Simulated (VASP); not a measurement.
## C (Diamond): energy above the lowest point, EXX+RPA against volume, fitted and tested on a withheld row

System: C (Diamond), 2 C in the cell, space group Fd-3m. From the study “C (Diamond): exact exchange and RPA correlation”.

Method: exact exchange and RPA correlation on LDA orbitals, beside r2SCAN, beside HSE06; plane waves and PAW (VASP 6.6.1). LDA puts the volume 3.7 % below EXX+RPA, at roughly 1/143 of its cost. r2SCAN puts the volume 1.6 % below EXX+RPA, at roughly 1/43 of its cost. HSE06 puts the volume 3.0 % below EXX+RPA, at roughly 1/2 of its cost. Exact exchange and correlation are taken on one coarse mesh and aren't self-consistent; the correlation energy is extrapolated in the response cutoff by the program, which at the first volume adds -602 meV an atom to the value at the highest cutoff and varies with the volume; a small fit error says nothing about that part. NBANDS follows the largest plane-wave count of any k point, which rises in steps with the volume.

Computed values, one withheld:

```
volume (Å³/atom)  energy above the lowest point, EXX+RPA (meV/atom)
          5.2181                                              72.19
           5.445                                                  ?
          5.6151                                               3.41
          5.7853                                               0.00
          6.0122                                              16.76
```

Q: What energy above the lowest point, EXX+RPA should the row at volume = 5.445 Å³/atom hold? Fit a suitable law to the other rows.

**Law.** Energy against volume follows the Birch–Murnaghan form, which is a polynomial in the Eulerian strain: second order (which fixes B′ at 4), a parabola in t = (V/5.6151)^(−2/3) − 1. In symbols, E = c0 + c1 t + c2 t², with energy above the lowest point, EXX+RPA in meV/atom.

**Fit.** Least squares on 4 rows gives c0 = 3.1071, c1 = 488.496 and c2 = 17789.9.

```
volume (Å³/atom)          t  computed     fit  computed − fit
          5.2181   0.050099     72.19  72.230          -0.040
          5.6151          0      3.41   3.107           0.303
          5.7853   -0.01971      0.00   0.390          -0.390
          6.0122  -0.044532     16.76  16.633           0.127
```

The slope vanishes at t = -0.01373, so the minimum lies at V = 5.6151 × (1 + t)^(−3/2) = 5.733 Å³/atom. There B = V d²E/dV² = (4/9)(1 + t)² (d²E/dt²) / V = 430 GPa.

**Prediction.** At volume = 5.445 Å³/atom, t = 0.020719, so the law predicts 20.866 meV/atom. The computed value is 21.00 meV/atom, 0.134 above the prediction. The row lies between fitted rows, so this is an interpolation.

Wall times in the study that this comes from, which may hold more runs than are used here (VASP, LDA, C, 2 atoms, k-mesh 8×8×8, cutoff 460 eV), all on 4 MPI ranks of AMD EPYC 7R43 (Zen 3), shared host:

| run | bands | screening cutoff | runs | wall time |
| --- | --- | --- | --- | --- |
| SCF | – | – | 9 | 1.2 to 1.8 s each |
| empty bands | – | – | 5 | 2.8 to 3.2 s each |
| ALGO = ACFDT | 256 | 200 eV | 2 | 3 to 3.2 min each |
| ALGO = ACFDT | 264 | 200 eV | 1 | 2.9 min |
| ALGO = ACFDT | 272 | 200 eV | 1 | 3 min |
| ALGO = ACFDT | 288 | 200 eV | 1 | 3.1 min |

Each time is that of one step. Some steps read the files of earlier runs, which need not all be listed here.

[Lines on the potential files, build, host, timing and source positions are cut from VASP's logs without a mark.]

[Logs are printed without paths, hosts, clocks, repeated set-up lines and the standing remarks that a program may print on its own settings, such as how far it seeks lower states.]

[Hosts, paths, dates, database ids (printed as entryN), source tags and the programs' standing remarks are cut or masked in the printed files.]

[Pressures printed for these runs are not shown converged in the cutoff: they can be off by several GPa and have the wrong sign.]
